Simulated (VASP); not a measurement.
# LuPd (Pm-3m) in VASP: notebook

The runs below take LuPd through single point, with PBEsol.

Program: VASP 6.6.1. These are calculated values, not measurements. Logs are shortened: lines on timing, memory, paths and dates and some standing lists are left out, and cuts for length are marked.

**1. The cell of the first run**

It takes space group Pm-3m (No. 221, cubic). The conventional cell has a = 3.438 Å, b = 3.438 Å, c = 3.438 Å, α = 90.00°, β = 90.00°, γ = 90.00°. Lu (site symmetry m-3m) has 8 Pd at 2.98 Å and 6 Lu at 3.44 Å within 3.9 Å. Pd (site symmetry m-3m) has 8 Lu at 2.98 Å and 6 Pd at 3.44 Å within 3.9 Å.

**2. Single point, PBEsol (20.31 Å³/atom)**

File INCAR:

```
SYSTEM = LuPd
PREC = Accurate
ENCUT = 520
EDIFF = 1E-6
ISMEAR = -1
SIGMA = 0.05
LREAL = .FALSE.
LASPH = .TRUE.
NELM = 100
ALGO = Normal
ISIF = 2
LWAVE = .FALSE.
LCHARG = .FALSE.
GGA = PS
NBANDS = 24
```

File KPOINTS:

```
regular mesh
0
G
  10 10 10
  0 0 0
```

File POSCAR:

```
LuPd
1.0
    3.4376165532      0.0000000000      0.0000000000
    0.0000000000      3.4376165532      0.0000000000
    0.0000000000      0.0000000000      3.4376165532
Lu Pd
1 1
Direct
    0.0000000000      0.0000000000      0.0000000000
    0.5000000000      0.5000000000      0.5000000000
```

Potentials or basis: VASP PAW PBE potentials, release 64 (Lu, Pd).

Run with:

```bash
$ cat potpaw_PBE.64/Lu/POTCAR potpaw_PBE.64/Pd/POTCAR > POTCAR
$ mpirun -np 1 vasp_std > vasp.out
```

OUTCAR:

```text
SYSTEM = LuPd
   PREC = Accurate
   ENCUT = 520
   EDIFF = 1E-6
   ISMEAR = -1
   LREAL = .FALSE.
   LASPH = .TRUE.
   NELM = 100
   ISIF = 2
   GGA = PS

 ion  position               nearest neighbor table
   1  0.000  0.000  0.000-   2 2.98   2 2.98   2 2.98   2 2.98   2 2.98   2 2.98   2 2.98   2 2.98

   2  0.500  0.500  0.500-   1 2.98   1 2.98   1 2.98   1 2.98   1 2.98   1 2.98   1 2.98   1 2.98

  LATTYP: Found a simple cubic cell.
 ALAT       =     3.4376165532

  Lattice vectors:

 A1 = (   3.4376165532,   0.0000000000,   0.0000000000)
 A2 = (   0.0000000000,   3.4376165532,   0.0000000000)
 A3 = (   0.0000000000,   0.0000000000,   3.4376165532)

Analysis of symmetry for initial positions (statically):
=====================================================================
 Subroutine PRICEL returns:
 Original cell was already a primitive cell.

 Routine SETGRP: Setting up the symmetry group for a
 simple cubic supercell.

 Subroutine GETGRP returns: Found 48 space group operations
 (whereof 48 operations were pure point group operations)
 out of a pool of 48 trial point group operations.

The static configuration has the point symmetry O_h .

Analysis of symmetry for dynamics (positions and initial velocities):
=====================================================================
 Subroutine PRICEL returns:
 Original cell was already a primitive cell.

 Routine SETGRP: Setting up the symmetry group for a
 simple cubic supercell.

 Subroutine GETGRP returns: Found 48 space group operations
 (whereof 48 operations were pure point group operations)
 out of a pool of 48 trial point group operations.

The dynamic configuration has the point symmetry O_h .

 Subroutine INISYM returns: Found 48 space group operations
 (whereof 48 operations are pure point group operations),
 and found     1 'primitive' translations

----------------------------------------------------------------------------------------

                                     Primitive cell

  volume of cell :      40.6230

  direct lattice vectors                    reciprocal lattice vectors
     3.437616553  0.000000000  0.000000000     0.290899228  0.000000000  0.000000000
     0.000000000  3.437616553  0.000000000     0.000000000  0.290899228  0.000000000
     0.000000000  0.000000000  3.437616553     0.000000000  0.000000000  0.290899228

  length of vectors
     3.437616553  3.437616553  3.437616553     0.290899228  0.290899228  0.290899228

  position of ions in fractional coordinates (direct lattice)
     0.000000000  0.000000000  0.000000000
     0.500000000  0.500000000  0.500000000

  ion indices of the primitive-cell ions
   primitive index   ion index
                 1           1
                 2           2

----------------------------------------------------------------------------------------

 KPOINTS: regular mesh

Automatic generation of k-mesh.
 Grid dimensions read from file:
 generate k-points for:   10   10   10

 Generating k-lattice:

  Cartesian coordinates                     Fractional coordinates (reciprocal lattice)
     0.029089923  0.000000000  0.000000000     0.100000000  0.000000000  0.000000000
     0.000000000  0.029089923  0.000000000     0.000000000  0.100000000  0.000000000
     0.000000000  0.000000000  0.029089923     0.000000000  0.000000000  0.100000000

  Length of vectors
     0.029089923  0.029089923  0.029089923

  Shift w.r.t. Gamma in fractional coordinates (k-lattice)
     0.000000000  0.000000000  0.000000000

 Subroutine IBZKPT returns following result:
 ===========================================

 Found     56 irreducible k-points:

 Following reciprocal coordinates:
            Coordinates               Weight
  0.000000  0.000000  0.000000      1.000000
  0.100000  0.000000  0.000000      6.000000
  0.200000  0.000000  0.000000      6.000000
  0.300000  0.000000  0.000000      6.000000
  0.400000  0.000000  0.000000      6.000000
  0.500000  0.000000  0.000000      3.000000
[... 16 lines left out ...]
  0.200000  0.100000  0.100000     24.000000
  0.300000  0.100000  0.100000     24.000000
 [... further k-points ...]
   k-points           NKPTS =     56   k-points in BZ     NKDIM =     56   number of bands    NBANDS=     24
   number of dos      NEDOS =    301   number of ions     NIONS =      2
   total plane-waves  NPLWV =  21952
   dimension x,y,z NGX =    28 NGY =   28 NGZ =   28
   dimension x,y,z NGXF=    56 NGYF=   56 NGZF=   56
   ions per type =               1   1
   NGX,Y,Z   is equivalent  to a cutoff of  13.54, 13.54, 13.54 a.u.
   NGXF,Y,Z  is equivalent  to a cutoff of  27.08, 27.08, 27.08 a.u.
 SYSTEM =  LuPd
   PREC   = accura    normal or accurate (medium, high low for compatibility)
   ISTART =      0    job   : 0-new  1-cont  2-samecut
   ICHARG =      2    charge: 1-file 2-atom 10-const
   ISPIN  =      1    spin polarized calculation?
   LNONCOLLINEAR =      F non collinear calculations
   LSORBIT =      F    spin-orbit coupling
   LASPH  =      T    aspherical Exc in radial PAW
   ENCUT  =  520.0 eV  38.22 Ry    6.18 a.u.   6.39  6.39  6.39*2*pi/ulx,y,z
   NELM   =    100;   NELMIN=  2; NELMDL= -5     # of ELM steps
   EDIFF  = 0.1E-05   stopping-criterion for ELM
   LREAL  =      F    real-space projection
   EDIFFG = 0.1E-04   stopping-criterion for IOM
   NSW    =      0    number of steps for IOM
   IBRION =     -1    ionic relax: 0-MD 1-quasi-New 2-CG
   NFREE  =      0    steps in history (QN), initial steepest desc. (CG)
   ISIF   =      2    stress and relaxation
   ISYM   =      2    0-nonsym 1-usesym 2-fastsym
   POTIM  = 0.5000    time-step for ionic-motion
   TEBEG  =    0.0;   TEEND  =   0.0 temperature during run
   PSTRESS=    0.0 pullay stress
   NELECT =      35.0000    total number of electrons
   NUPDOWN=      -1.0000    fix difference up-down
   EMIN   =  10.00;   EMAX   =-10.00  energy-range for DOS
   EFERMI =   0.00;   METHOD = LEGACY
   ISMEAR =    -1;   SIGMA  =   0.05  broadening in eV -4-tet -1-fermi 0-gaus
   EFERMI_NEDOS =   21; number of points for ismear=-14 and -15
   IALGO  =     38    algorithm
   IMIX   =      4    mixing-type and parameters
     AMIX     =   0.40;   BMIX     =  1.00
     AMIX_MAG =   1.60;   BMIX_MAG =  1.00
  volume/ion in A,a.u.               =      20.31       137.07
  Fermi-wavevector in a.u.,A,eV,Ry     =   1.557782  2.943782 33.017061  2.426685
  Thomas-Fermi vector in A             =   2.661382
   LORBIT       =      0    0 simple, 1 ext, 2 COOP (PROOUT), +10 PAW based schemes
   GGA     = PS    functional components
   LHFCALC =     F    Hartree Fock is set to
   AEXX    =    0.0000 exact exchange contribution
   IVDW    =     0    specifies the selected vdW correction
   LEPSILON=     F    determine dielectric tensor
   LRPA    =     F    only Hartree local field effects (RPA)
 non-spin polarized calculation
  energy-cutoff  :      520.00
  volume of cell :       40.62
 maximum number of plane-waves:      1108
 NGX is ok and might be reduce to    28
   NGX = 13   NGY = 13   NGZ = 13

 number of electron      34.9999992 magnetization

 Free energy of the ion-electron system (eV)
  ---------------------------------------------------
  ext. energy  EPLUGINS =         0.00000000
  ---------------------------------------------------
  free energy    TOTEN  =       -12.68368124 eV

  energy without entropy =      -12.66831172  energy(sigma->0) =      -12.67599648

 E-fermi :   5.5177     XC(G=0): -12.1135

 val. band max:        5.5164219461   @ k =   0.5000   0.5000   0.2000
 cond. band min:       5.5367441390   @ k =   0.4000   0.3000   0.1000
 fundamental gap:      0.0203221930
 Fermi energy:         5.5177153671

 k-point     1 :       0.0000    0.0000    0.0000
  band No.  band energies     occupation
      1     -50.7821      2.00000
      2     -21.3312      2.00000
      3     -21.3312      2.00000
      4     -21.3312      2.00000
      5      -1.5394      2.00000
      6       0.5317      2.00000
[... 16 lines left out ...]
     23      12.6092      0.00000
     24      12.6092      0.00000

 k-point     2 :       0.1000    0.0000    0.0000
  band No.  band energies     occupation
      1     -50.7810      2.00000
      2     -21.3607      2.00000
      3     -21.3293      2.00000
      4     -21.3293      2.00000
      5      -1.3584      2.00000
      6       0.5070      2.00000
[... 16 lines left out ...]
     23      12.0359      0.00000
     24      13.6038      0.00000

 k-point     3 :       0.2000    0.0000    0.0000
  band No.  band energies     occupation
      1     -50.7782      2.00000
      2     -21.4372      2.00000
      3     -21.3243      2.00000
      4     -21.3243      2.00000
      5      -0.8368      2.00000
      6       0.4612      2.00000
[... 16 lines left out ...]
     23      11.1721      0.00000
     24      15.1574      0.00000

 k-point     4 :       0.3000    0.0000    0.0000
  band No.  band energies     occupation
      1     -50.7748      2.00000
      2     -21.5299      2.00000
      3     -21.3181      2.00000
      4     -21.3181      2.00000
      5      -0.0429      2.00000
      6       0.4234      2.00000
[... 16 lines left out ...]
     23      11.0690      0.00000
     24      16.8178      0.00000

 k-point     5 :       0.4000    0.0000    0.0000
  band No.  band energies     occupation
      1     -50.7720      2.00000
      2     -21.6036      2.00000
      3     -21.3131      2.00000
      4     -21.3131      2.00000
      5       0.4007      2.00000
      6       0.4828      2.00000
[... 451 lines left out ...]
 k-point    22 :       0.1000    0.1000    0.1000
  band No.  band energies     occupation
      1     -50.7789      2.00000
      2     -21.3609      2.00000
      3     -21.3541      2.00000
      4     -21.3541      2.00000
      5      -1.0113      2.00000
      6       0.5042      2.00000
[... 16 lines left out ...]
     23      13.5424      0.00000
     24      13.5424      0.00000

 k-point    23 :       0.2000    0.1000    0.1000
  band No.  band energies     occupation
      1     -50.7762      2.00000
      2     -21.4318      2.00000
      3     -21.3518      2.00000
      4     -21.3489      2.00000
      5      -0.5230      2.00000
      6       0.4709      2.00000
[... 16 lines left out ...]
     23      12.5665      0.00000
     24      14.5782      0.00000

 k-point    24 :       0.3000    0.1000    0.1000
  band No.  band energies     occupation
      1     -50.7728      2.00000
      2     -21.5228      2.00000
      3     -21.3438      2.00000
      4     -21.3426      2.00000
      5       0.1914      2.00000
      6       0.4415      2.00000
[... 16 lines left out ...]
     23      11.9167      0.00000
     24      15.5809      0.00000

 [... further k-points ...]

------------------------ aborting loop because EDIFF is reached ----------------------------------------

  FORCE on cell =-STRESS in cart. coord.  units (eV):
  Direction    XX          YY          ZZ          XY          YZ          ZX
  --------------------------------------------------------------------------------------
  -------------------------------------------------------------------------------------
  Total       -0.9948896     -0.9948896     -0.9948896     -0.0000000      0.0000000     -0.0000000
  in kB      -39.2385707    -39.2385707    -39.2385707     -0.0000000      0.0000000     -0.0000000
  external PRESSURE =     -39.2385707 kB  Pullay stress =       0.0000000 kB

 VOLUME and BASIS-vectors are now :
 -----------------------------------------------------------------------------
  energy-cutoff  :      520.00
  volume of cell :       40.62
      direct lattice vectors                 reciprocal lattice vectors
     3.437616553  0.000000000  0.000000000     0.290899228  0.000000000  0.000000000
     0.000000000  3.437616553  0.000000000     0.000000000  0.290899228  0.000000000
     0.000000000  0.000000000  3.437616553     0.000000000  0.000000000  0.290899228

 POSITION                                       TOTAL-FORCE (eV/Angst)
 -----------------------------------------------------------------------------------
      0.00000      0.00000      0.00000         0.000000      0.000000      0.000000
      1.71881      1.71881      1.71881         0.000000      0.000000      0.000000
 -----------------------------------------------------------------------------------
    total drift:                               -0.000000      0.000000      0.000000

  FREE ENERGIE OF THE ION-ELECTRON SYSTEM (eV)
  ---------------------------------------------------
  free  energy   TOTEN  =       -12.6836812359 eV

  energy  without entropy=      -12.6683117193  energy(sigma->0) =      -12.67599648
```

It took 27 s on 1 thread of Intel Xeon 6975P-C (Granite Rapids), shared host; peak memory 0.21 GiB.

Results:

- Free energy: -12.6837 eV
- Pressure: -3.9 GPa
- Band gap on the k mesh: zero (an odd number of electrons rules out a gap without spin polarisation)

Caveat: the cell stands under tension; the PAW data sets were made with another functional, which shifts forces and pressure a little; spin-orbit coupling is left out, which moves the levels of the heavy elements.

(Continued in part 2 of 2.)

The gap in the log of VASP goes by the Fermi energy; the results here count the filled bands.